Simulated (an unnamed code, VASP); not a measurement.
# Li3BrO: VASP beside the unnamed code, part 2 of 2

One calculation is typed for both programs; each brings its own data sets and cutoff. How far apart do they land?

VASP 6.6.1 and the unnamed code.

So far. Step 2 (unnamed code: single point, LDA): The run ends at a pressure of -3.25 GPa.

**5. VASP: dielectric response, LDA**

Level of this step: LDA; plane waves and PAW (Br, O, Li_sv) (VASP).

The response to a field tests empty states and converges slowly with the mesh.

INCAR

```
SYSTEM = Li3BrO
PREC = Accurate
ENCUT = 650
EDIFF = 1E-08
NELM = 100
ISMEAR = 0
SIGMA = 0.01
LREAL = .FALSE.
ALGO = Normal
GGA = CA
NBANDS = 17
LWAVE = .FALSE.
LCHARG = .FALSE.
KPAR = 4
LEPSILON = .TRUE.
```

POSCAR

```
Li3BrO
1.0
    3.9486430000      0.0000000000      0.0000000000
    0.0000000000      3.9486430000      0.0000000000
    0.0000000000      0.0000000000      3.9486430000
Br O Li
1 1 3
Direct
    0.5000000000      0.5000000000      0.5000000000
    0.0000000000      0.0000000000      0.0000000000
    0.5000000000      0.0000000000      0.0000000000
    0.0000000000      0.0000000000      0.5000000000
    0.0000000000      0.5000000000      0.0000000000
```

KPOINTS

```
Automatic mesh
0
Gamma
8 8 8
0 0 0
```

PAW data sets: Br, O and Li_sv (PBE family, release 64).

The run is started by

```bash
$ mpirun -np 4 vasp_std
```

Numbers of over 12 decimals in the logs are rounded to 6 here.

What it wrote:

```text
[banner, memory and clock lines left out]
running    4 mpi-ranks, on    1 nodes
[...]
[... a notice as in an earlier step ...]

 LDA part: xc-table for (Slater(with rela. corr.)+CA(PZ))
 , standard interpolation
 POSCAR, INCAR and KPOINTS ok, starting setup
[...]
entering main loop
       N       E                     dE             d eps       ncg     rms          rms(c)
DAV:   1     0.133566119715E+03    0.13357E+03   -0.11610E+04  1190   0.154E+03
DAV:   2    -0.123333051094E+02   -0.14590E+03   -0.14138E+03  1439   0.330E+02
DAV:   3    -0.265342985670E+02   -0.14201E+02   -0.14141E+02  2285   0.754E+01
DAV:   4    -0.268385717281E+02   -0.30427E+00   -0.30387E+00  1573   0.135E+01
[...]
DAV:  14    -0.230032389343E+02   -0.98500E-07   -0.12685E-06  1491   0.781E-03    0.167E-03
DAV:  15    -0.230032388723E+02    0.61980E-07   -0.50071E-07  1559   0.411E-03    0.628E-04
DAV:  16    -0.230032388729E+02   -0.63983E-09   -0.33090E-08  1250   0.132E-03
   1 F= -.23003239E+02 E0= -.23003239E+02  d E =-.655558E-40
[...]
RMM:  22    -0.498540101028E+00   -0.22404E-06   -0.34259E-07  3323   0.802E-05    0.159E-05
RMM:  23    -0.498539853400E+00    0.24763E-06   -0.21844E-07  3080   0.647E-05    0.497E-06
 change of polarisation eV/A/(eV/A) component  2 :    -0.007     0.919     0.088
 dielectric tensor                  component  2 :    -0.021     3.700     0.257
 Linear response to external field, progress :
  Direction:   3
       N       E                     dE             d eps       ncg     rms          rms(c)
RMM:   1    -0.470901794640E+00   -0.47090E+00   -0.18486E+00  5350   0.415E+00
RMM:   2    -0.499232573979E+00   -0.28331E-01   -0.81157E-02  5472   0.127E+00    0.132E+00
RMM:   3    -0.473700753511E+00    0.25532E-01   -0.51098E-02  5199   0.102E+00    0.691E-01
RMM:   4    -0.487352343263E+00   -0.13652E-01   -0.31298E-02  5277   0.832E-01    0.156E-01
[...]
RMM:  23    -0.498540255058E+00    0.15695E-06   -0.12147E-07  3009   0.631E-05    0.138E-05
RMM:  24    -0.498539859793E+00    0.39526E-06   -0.76063E-09  2931   0.593E-05    0.103E-05
RMM:  25    -0.498540091789E+00   -0.23200E-06    0.19250E-08  3091   0.587E-05    0.469E-06
 change of polarisation eV/A/(eV/A) component  3 :     0.039     0.042     0.919
 dielectric tensor                  component  3 :     0.114     0.122     3.700
 Born effective charges drift removed
```

OUTCAR, selected parts (step 5):

```text
  Total       -1.2545272     -1.2545272     -1.2545272      0.0000000      0.0000000     -0.0000000
  in kB      -32.6472845    -32.6472845    -32.6472845      0.0000000      0.0000000     -0.0000000
  external PRESSURE =     -32.6472845 kB  Pullay stress =       0.0000000 kB

 POSITION                                       TOTAL-FORCE (eV/Angst)
 -----------------------------------------------------------------------------------
      1.97432      1.97432      1.97432         0.000000      0.000000      0.000000
      0.00000      0.00000      0.00000         0.000000      0.000000      0.000000
      1.97432      0.00000      0.00000         0.000000      0.000000      0.000000
      0.00000      0.00000      1.97432         0.000000      0.000000      0.000000
      0.00000      1.97432      0.00000         0.000000      0.000000      0.000000
 -----------------------------------------------------------------------------------
    total drift:                                0.000000      0.000000     -0.000000

 MACROSCOPIC STATIC DIELECTRIC TENSOR (including local field effects in DFT)
 ------------------------------------------------------
           3.700202    -0.000000     0.000000
          -0.000000     3.700202     0.000000
          -0.000000    -0.000000     3.700202
 ------------------------------------------------------

[... 2 further parts left out ...]
```

**6. The unnamed code: dielectric response, LDA**

The same cell, functional (in two slightly different forms) and mesh now go to the unnamed code, which takes its cutoff from its data sets.

input.yaml

```yaml
crystal:
  lattice:
    - [3.948643, 0.0, 0.0]
    - [0.0, 3.948643, 0.0]
    - [0.0, 0.0, 3.948643]
  atoms:
    - { symbol: Br, position: [0.5, 0.5, 0.5] }
    - { symbol: O, position: [0.0, 0.0, 0.0] }
    - { symbol: Li, position: [0.5, 0.0, 0.0] }
    - { symbol: Li, position: [0.0, 0.0, 0.5] }
    - { symbol: Li, position: [0.0, 0.5, 0.0] }
hamiltonian:
  xc: lda
  pseudopotentials: { kind: paw }
kpoints:
  mp_grid: { grid: [8, 8, 8] }
scf:
  occupations: { method: fixed }
dielectric:
  method: response
```

The run is started by

```bash
$ dft run input.yaml --threads 2 --pin off --max-ram 4608MiB --backend cpu --events-out ev --progress --plain --runs-dir out
```

What it wrote:

```text
[...]
Crystal: 5 atoms, lattice volume = 61.566 Å³
Basis set: ecut = 420 eV, 1213 PW (Γ), exchange–correlation on 54×54×54 points (8 copies of the dense FFT grid, shifted against one another)
Bands: 16, of which v1, the nominal top of the filled ones, is band 11 counted from 1 (10 counted from 0)
Symmetry: 48 space group operations
k-points: 75 of 512 (irreducible under 8 space group operations, time reversal used)
[...]
site 2:
[...]
site 3:
[...]
0.00000    0.00000    0.98711
    site 4:
         1.21182   -0.00000    0.00000
        -0.00000    0.98711    0.00000
         0.00000    0.00000    1.21182
  Z* charge neutrality: 1.454e-3 e pre-enforcement
  solved inside a basis spanned on kpoints, on 8×8×8 k-points, its susceptibility summed on 12×12×12: ε∞ is read to err by 9.2e-3, Z* by 8.6e-3 e (field_mesh: kpoints solves on kpoints); Z* is corrected for what the basis lacks
[key lines of the parts left out:]
SCF converged after 8 iterations
Free energy (F): -3860.417913 eV
Fermi energy:    3.542344 eV
```

The job ended after 21 s (2 threads of Arm Neoverse V1, shared host; peak memory 0.53 GiB).

**7. Comparison**

What differs besides the data sets and the points named for the pairs above, as far as they apply: VASP's response is taken on the typed mesh, the unnamed code refines its own for the field response alone; the cutoff is 420 eV in the unnamed code and 650 eV in VASP. Total energies have different zeros and are not compared.

Both answers:

| quantity | unnamed code | VASP | difference |
| --- | --- | --- | --- |
| ε∞ xx | 3.69 | 3.70 | -0.28 % |
| ε∞ yy | 3.69 | 3.70 | -0.28 % |
| ε∞ zz | 3.69 | 3.70 | -0.28 % |
| Born charge of Br1 (mean of the diagonal) (e) | -1.23 | -1.22 | 0.00 |
| Born charge of O2 (mean of the diagonal) (e) | -2.19 | -2.19 | 0.00 |
| Born charge of Li3 (mean of the diagonal) (e) | 1.14 | 1.14 | 0.00 |

**8. Outcome**

| Item | Value |
| --- | --- |
| difference in gap on the k mesh (single point, LDA) | 0.011 eV |
| difference in ε∞ xx (dielectric response, LDA) | -0.28 % |

The difference in gap on the k mesh is 0.011 eV (single point, LDA), within the 0.08 eV picked in this series as the mark of a large difference. 1 further run of this series is not shown here. How closely two codes agree says nothing of how well the functional describes the real material.

[Lines on the potential files, build, host, timing and source positions are cut from VASP's logs without a mark.]

[Logs are printed without paths, hosts, clocks, repeated set-up lines and the standing remarks that a program may print on its own settings, such as how far it seeks lower states.]

[Hosts, paths, dates, database ids (printed as entryN), source tags and the programs' standing remarks are cut or masked in the printed files.]
